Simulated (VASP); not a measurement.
# YbMg2Bi2 (P-3m1) in VASP: further runs, part 2 of 2

VASP 6.6.1.

### Step 3. Single point, LDA

This run uses another cell than the first one, of 26.62 Å³/atom, 0.818 times its volume.

INCAR

```
SYSTEM = YbMg2Bi2
PREC     = Accurate       ! precision mode
ENCUT    = 520            ! plane-wave cutoff, eV
EDIFF    = 1E-6           ! SCF threshold, eV
ISMEAR   = -1             ! smearing method
SIGMA    = 0.1            ! smearing width, eV
LREAL    = .FALSE.        ! projectors in reciprocal space
LASPH    = .TRUE.         ! aspherical terms in the spheres
NELM     = 100            ! most SCF steps
ALGO     = Normal         ! electronic algorithm
ISIF     = 2              ! what is computed and relaxed
LWAVE    = .FALSE.        ! write WAVECAR
LCHARG   = .TRUE.         ! write CHGCAR
GGA      = CA             ! functional
LELF     = .TRUE.         ! ELF
LVHAR    = .TRUE.       
NBANDS   = 37             ! bands
```

KPOINTS

```
Automatic mesh
0
G
  7 7 4
  0 0 0
```

POSCAR

```
YbMg2Bi2
1.0
    4.5627097338      0.0000000000      0.0000000000
   -2.2813548669      3.9514197848      0.0000000000
    0.0000000000      0.0000000000      7.3814559921
Yb Mg Bi
1 2 2
Direct
    0.0000000000      0.0000000000      0.0000000000
    0.6666666667      0.3333333333      0.6308000000
    0.3333333333      0.6666666667      0.3692000000
    0.6666666667      0.3333333333      0.2411900000
    0.3333333333      0.6666666667      0.7588100000
```

Potentials or basis: VASP PAW PBE potentials, release 64 (Yb, Mg, Bi_d).

Run with:

```bash
$ cat potpaw_PBE.64/Yb/POTCAR potpaw_PBE.64/Mg/POTCAR potpaw_PBE.64/Bi_d/POTCAR > POTCAR
$ mpirun -np 1 vasp_std > vasp.out
```

OUTCAR:

```text
SYSTEM = YbMg2Bi2
   PREC = Accurate
   ENCUT = 520
   EDIFF = 1E-6
   ISMEAR = -1
   LREAL = .FALSE.
   LASPH = .TRUE.
   NELM = 100
   ISIF = 2
   GGA = CA

 ion  position               nearest neighbor table
   1  0.000  0.000  0.000-   5 3.18   4 3.18   5 3.18   4 3.18   4 3.18   5 3.18
   2  0.667  0.333  0.631-   5 2.80   5 2.80   5 2.80   4 2.88   3 3.27   3 3.27   3 3.27
   3  0.333  0.667  0.369-   4 2.80   4 2.80   4 2.80   5 2.88   2 3.27   2 3.27   2 3.27
   4  0.667  0.333  0.241-   3 2.80   3 2.80   3 2.80   2 2.88   1 3.18   1 3.18   1 3.18
   5  0.333  0.667  0.759-   2 2.80   2 2.80   2 2.80   3 2.88   1 3.18   1 3.18   1 3.18

  LATTYP: Found a hexagonal cell.
 ALAT       =     4.5627097338
 C/A-ratio  =     1.6177790004

  Lattice vectors:

 A1 = (   4.5627097338,   0.0000000000,   0.0000000000)
 A2 = (  -2.2813548669,   3.9514197848,   0.0000000000)
 A3 = (   0.0000000000,   0.0000000000,   7.3814559921)

Analysis of symmetry for initial positions (statically):
=====================================================================
 Subroutine PRICEL returns:
 Original cell was already a primitive cell.

 Routine SETGRP: Setting up the symmetry group for a
 hexagonal supercell.

 Subroutine GETGRP returns: Found 12 space group operations
 (whereof 12 operations were pure point group operations)
 out of a pool of 24 trial point group operations.

The static configuration has the point symmetry D_3d.

Analysis of symmetry for dynamics (positions and initial velocities):
=====================================================================
 Subroutine PRICEL returns:
 Original cell was already a primitive cell.

 Routine SETGRP: Setting up the symmetry group for a
 hexagonal supercell.

 Subroutine GETGRP returns: Found 12 space group operations
 (whereof 12 operations were pure point group operations)
 out of a pool of 24 trial point group operations.

The dynamic configuration has the point symmetry D_3d.

[... 119 lines left out ...]
   ISMEAR =    -1;   SIGMA  =   0.10  broadening in eV -4-tet -1-fermi 0-gaus
   EFERMI_NEDOS =   21; number of points for ismear=-14 and -15
   IALGO  =     38    algorithm
   IMIX   =      4    mixing-type and parameters
     AMIX     =   0.40;   BMIX     =  1.00
     AMIX_MAG =   1.60;   BMIX_MAG =  1.00
  volume/ion in A,a.u.               =      26.62       179.62
  Fermi-wavevector in a.u.,A,eV,Ry     =   1.241209  2.345544 20.961123  1.540599
  Thomas-Fermi vector in A             =   2.375616
   LORBIT       =      0    0 simple, 1 ext, 2 COOP (PROOUT), +10 PAW based schemes
   GGA     = CA    functional components
   LHFCALC =     F    Hartree Fock is set to
   AEXX    =    0.0000 exact exchange contribution
   IVDW    =     0    specifies the selected vdW correction
   LEPSILON=     F    determine dielectric tensor
   LRPA    =     F    only Hartree local field effects (RPA)
 non-spin polarized calculation
  energy-cutoff  :      520.00
  volume of cell :      133.08
 maximum number of plane-waves:      3652
 NGX is ok and might be reduce to    36
   NGX = 17   NGY = 17   NGZ = 27

 number of electron      57.9999976 magnetization

 Free energy of the ion-electron system (eV)
  ---------------------------------------------------
  ext. energy  EPLUGINS =         0.00000000
  ---------------------------------------------------
  free energy    TOTEN  =       -19.61746244 eV

  energy without entropy =      -19.54225080  energy(sigma->0) =      -19.57985662

 E-fermi :   5.2971     XC(G=0):  -9.8953

 val. band max:        5.2201611455   @ k =   0.0000   0.0000   0.0000
 cond. band min:       5.3012647133   @ k =   0.0000   0.4286   0.2500
 fundamental gap:      0.0811035678
 Fermi energy:         5.2970991764

 k-point     1 :       0.0000    0.0000    0.0000
  band No.  band energies     occupation
      1     -46.3360      2.00000
      2     -18.9585      2.00000
      3     -18.9538      2.00000
      4     -18.9538      2.00000
      5     -17.3577      2.00000
      6     -17.3577      2.00000
[... 949 lines left out ...]
     36       8.7900      0.00000
     37      10.3299      0.00000

 [... further k-points ...]
[... 5 lines left out ...]
  --------------------------------------------------------------------------------------
  -------------------------------------------------------------------------------------
  Total        2.6298495      2.6298459      1.6037955     -0.0000000      0.0000000      0.0000000
  in kB       31.6609133     31.6608692     19.3081879     -0.0000000      0.0000000      0.0000000
  external PRESSURE =      27.5433234 kB  Pullay stress =       0.0000000 kB

 VOLUME and BASIS-vectors are now :
 -----------------------------------------------------------------------------
  energy-cutoff  :      520.00
  volume of cell :      133.08
      direct lattice vectors                 reciprocal lattice vectors
     4.562709734  0.000000000  0.000000000     0.219168007  0.126536796  0.000000000
    -2.281354867  3.951419785  0.000000000     0.000000000  0.253073592  0.000000000
     0.000000000  0.000000000  7.381455992     0.000000000  0.000000000  0.135474627

 POSITION                                       TOTAL-FORCE (eV/Angst)
 -----------------------------------------------------------------------------------
      0.00000      0.00000      0.00000        -0.000000      0.000000      0.000000
      2.28135      1.31714      4.65622         0.000000      0.000000      0.041786
     -0.00000      2.63428      2.72523        -0.000000      0.000000     -0.041786
      2.28135      1.31714      1.78033        -0.000000      0.000000     -0.433573
     -0.00000      2.63428      5.60112        -0.000000     -0.000000      0.433573
 -----------------------------------------------------------------------------------
    total drift:                                0.000000      0.000000      0.000000

  FREE ENERGIE OF THE ION-ELECTRON SYSTEM (eV)
  ---------------------------------------------------
  free  energy   TOTEN  =       -19.6174624397 eV

  energy  without entropy=      -19.5422508043  energy(sigma->0) =      -19.57985662
```

OSZICAR:

```text
N       E                     dE             d eps       ncg     rms          rms(c)
DAV:   1     0.547294593557E+03    0.54729E+03   -0.24908E+04  3075   0.820E+03
DAV:   2     0.709398097325E+02   -0.47635E+03   -0.46217E+03  3012   0.112E+03
DAV:   3    -0.106878942506E+02   -0.81628E+02   -0.80382E+02  2848   0.235E+02
[... 34 lines left out ...]
DAV:  38    -0.196174709922E+02   -0.85774E-05   -0.45446E-05  3272   0.599E-02    0.852E-02
DAV:  39    -0.196174690052E+02    0.19870E-05   -0.41430E-06  2387   0.179E-02    0.527E-02
DAV:  40    -0.196174651901E+02    0.38151E-05   -0.32931E-06  2317   0.317E-02    0.236E-02
DAV:  41    -0.196174630148E+02    0.21752E-05   -0.28532E-06  1927   0.364E-02    0.132E-02
DAV:  42    -0.196174624397E+02    0.57514E-06   -0.12780E-06  1616   0.233E-02
   1 F= -.19617462E+02 E0= -.19579857E+02  d E =-.752116E-01
```

stdout:

```text
POSCAR found type information on POSCAR YbMgBi
 POSCAR found :  3 types and       5 ions
 scaLAPACK will be used
 -----------------------------------------------------------------------------
|                                                                             |
|                                                                             |
|     You enforced a specific xc type in the INCAR file but a different       |
|     I HOPE YOU KNOW WHAT YOU ARE DOING!                                     |
|                                                                             |
 -----------------------------------------------------------------------------

 LDA part: xc-table for (Slater(with rela. corr.)+CA(PZ))
 , standard interpolation
 POSCAR, INCAR and KPOINTS ok, starting setup
 FFT: planning ... GRIDC
 FFT: planning ... GRID_SOFT
 FFT: planning ... GRID
 WAVECAR not read
 entering main loop
```

It took 6.2 min on 1 thread of Intel Xeon Platinum 8259CL at 2.50GHz (Skylake/Cascade Lake), shared host; peak memory 0.32 GiB.

Results:

```yaml
Free_energy: -19.6175 eV
Pressure: 2.8 GPa
Largest_force: 0.434 eV/Å
Band_gap_on_the_k_mesh: zero (band 29 reaches 5.22 eV, above the bottom of band 30 at 5.19 eV)
```

Forces in eV/Å, atoms in the order of the input:
```
Yb   0.000  0.000  0.000
Mg   0.000  0.000  0.042
Mg   0.000  0.000 -0.042
Bi   0.000  0.000 -0.434
Bi   0.000  0.000  0.434
```

Levels at points of the mesh, in eV from the Fermi level:
```tsv
k point	band 25	band 26	band 27	band 28	band 29	band 30	band 31	band 32	band 33	band 34
(0.00, 0.00, 0.00)	-0.52	-0.49	-0.15	-0.15	-0.08	0.23	0.68	1.48	1.82	1.82
(0.00, 0.00, 0.50)	-0.52	-0.49	-0.48	-0.35	-0.35	0.60	1.40	1.59	1.59	3.38
```

Caveat: the PAW data sets were made with another functional, which shifts forces and pressure a little; spin-orbit coupling is left out, which moves the levels of the heavy elements; without U or exact exchange the f levels are misplaced, which can shift volumes. Spin polarisation is off, so any magnetic state and its effect on volume and gap are missing.

### Step 4. Single point, LDA

This run uses another cell than the first one, of 27.36 Å³/atom, 0.841 times its volume.

INCAR

```
SYSTEM = YbMg2Bi2
ALGO = Normal
EDIFF = 1E-6
ENCUT = 520
GGA = CA
ISIF = 2
ISMEAR = -1
LASPH = .True.
LCHARG = .False.
LREAL = .False.
LWAVE = .False.
NBANDS = 37
NELM = 100
PREC = Accurate
SIGMA = 0.1
```

KPOINTS

```
k-points
0
Gamma
  7 7 4
  0 0 0
```

Changes to POSCAR since step 3:

```diff
@@ -2,5 +2,5 @@
 1.0
-    4.5627097338      0.0000000000      0.0000000000
-   -2.2813548669      3.9514197848      0.0000000000
-    0.0000000000      0.0000000000      7.3814559921
+    4.6045717944      0.0000000000      0.0000000000
+   -2.3022858972      3.9876733675      0.0000000000
+    0.0000000000      0.0000000000      7.4491795548
 Yb Mg Bi
```

Run with:

```bash
$ cat potpaw_PBE.64/Yb/POTCAR potpaw_PBE.64/Mg/POTCAR potpaw_PBE.64/Bi_d/POTCAR > POTCAR
$ mpirun -np 1 vasp_std > vasp.out
```

It took 6.1 min on 1 thread of Intel Xeon Platinum 8259CL at 2.50GHz (Skylake/Cascade Lake), shared host; peak memory 0.31 GiB.

It converged, with:

```
Free energy   : -19.6630 eV
Pressure      : 0.8 GPa
Largest force : 0.368 eV/Å
```

Forces on the atoms (eV/Å):
```
Yb   0.000  0.000  0.000
Mg   0.000  0.000  0.038
Mg   0.000  0.000 -0.038
Bi   0.000  0.000 -0.368
Bi   0.000  0.000  0.368
```

Stress tensor (GPa, compression positive):
```
1.20 0.00 0.00
0.00 1.20 0.00
0.00 0.00 0.11
```

Levels at points of the mesh, in eV from the Fermi level:
```tsv
k point	band 27	band 28	band 29	band 30	band 31	band 32
(0.00, 0.00, 0.00)	-0.17	-0.17	-0.11	0.07	0.59	1.48
(0.00, 0.00, 0.50)	-0.49	-0.36	-0.36	0.52	1.32	1.60
```

Caveat: the PAW data sets were made with another functional, which shifts forces and pressure a little; spin-orbit coupling is left out, which moves the levels of the heavy elements; without U or exact exchange the f levels are misplaced, which can shift volumes. Spin polarisation is off, so any magnetic state and its effect on volume and gap are missing.

### Step 5. Summary

| cell | pressure (GPa) | largest force (eV/Å) |
| --- | --- | --- |
| a = 4.878, b = 4.878, c = 7.892 Å, angles 90.0, 90.0, 120.0°, 5 atoms | -4.7 | 0.04 |
| a = 4.563, b = 4.563, c = 7.381 Å, angles 90.0, 90.0, 120.0°, 5 atoms | 2.8 | 0.43 |
| a = 4.605, b = 4.605, c = 7.449 Å, angles 90.0, 90.0, 120.0°, 5 atoms | 0.8 | 0.37 |

Alike in all rows: task single point; level LDA; potentials or basis VASP PAW PBE potentials, release 64 (Yb, Mg, Bi_d); no spin polarisation; k mesh 7 × 7 × 4; cutoff (eV) 520; smearing fermi-dirac 0.1 eV.

Caveats: the PAW data sets were made with another functional, which shifts forces and pressure a little; spin-orbit coupling is left out, which moves the levels of the heavy elements; without U or exact exchange the f levels are misplaced, which can shift volumes.

Total energies depend on the potentials used, so only differences within one code and one set of settings carry meaning.
